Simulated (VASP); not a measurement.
ScB2: relaxation of cell and atoms with r2SCAN

Crystal: ScB2.

```xyz
3
Lattice="3.1500 0.0000 0.0000 -1.5750 2.7280 0.0000 0.0000 0.0000 3.5200" Properties=species:S:1:pos:R:3 pbc="T T T"
Sc    0.0000    0.0000    0.0000
B     0.0000    1.8187    1.7600
B     1.5750    0.9093    1.7600
```

```yaml
Program: VASP 6.6.1
Task: relaxation of cell and atoms
Functional: r2SCAN
Potentials_or_basis: VASP PAW PBE potentials, release 64 (Sc_sv, B)
Cutoff: 600 eV
k_mesh: 15 × 15 × 12
Occupations: gaussian, width 0.1 eV
Spin: no spin polarisation
Dipole_correction: no
Further_INCAR_settings: ALGO = Normal; EDIFF = 1e-07; IBRION = 2; EDIFFG = -0.005; NSW = 100; ISIF = 3
```

```yaml
Relaxed_volume: 10.10 Å³/atom
Relaxed_cell: a = 3.147 Å, b = 3.147 Å, c = 3.534 Å, α = 90.00°, β = 90.00°, γ = 120.00°
Space_group_after_relaxing_to_0.1_Å: P6/mmm (No. 191)
Energy_gained_by_relaxing: 0.2 meV/atom
Ionic_steps: 3
Pressure_after_relaxing: 0.0 GPa
Band_gap_on_the_k_mesh: zero (an odd number of electrons rules out a gap without spin polarisation)
```

The path:
| step | energy change (eV) | largest force (eV/Å) | pressure (GPa) | volume (Å³) |
| --- | --- | --- | --- | --- |
| 1 | 0.0000 | 0.0000 | 0.22 | 30.25 |
| 2 | -0.0006 | 0.0000 | -0.05 | 30.31 |
| 3 | -0.0006 | 0.0000 | -0.03 | 30.30 |

Final structure:
```
CELL_PARAMETERS angstrom
3.14662 0.00000 0.00000
-1.57331 2.72506 0.00000
0.00000 0.00000 3.53396
ATOMIC_POSITIONS crystal
Sc 0.00000 0.00000 0.00000
B 0.33333 0.66667 0.50000
B 0.66667 0.33333 0.50000
```

Levels at points of the mesh, in eV from the Fermi level:
```tsv
k point	band 6	band 7	band 8	band 9	band 10	band 11
(0.00, 0.00, 0.00)	-1.91	-0.97	-0.97	-0.36	4.23	4.23
(0.00, 0.00, 0.50)	-6.24	0.40	0.40	2.08	2.08	2.55
```

Wall time 5.7 min on 1 thread of Intel(R) Xeon(R) 6975P-C (Granite Rapids), with other jobs on the host, peak memory 0.24 GiB.

Caveat: the PAW data sets were made with another functional, which shifts forces and pressure a little.
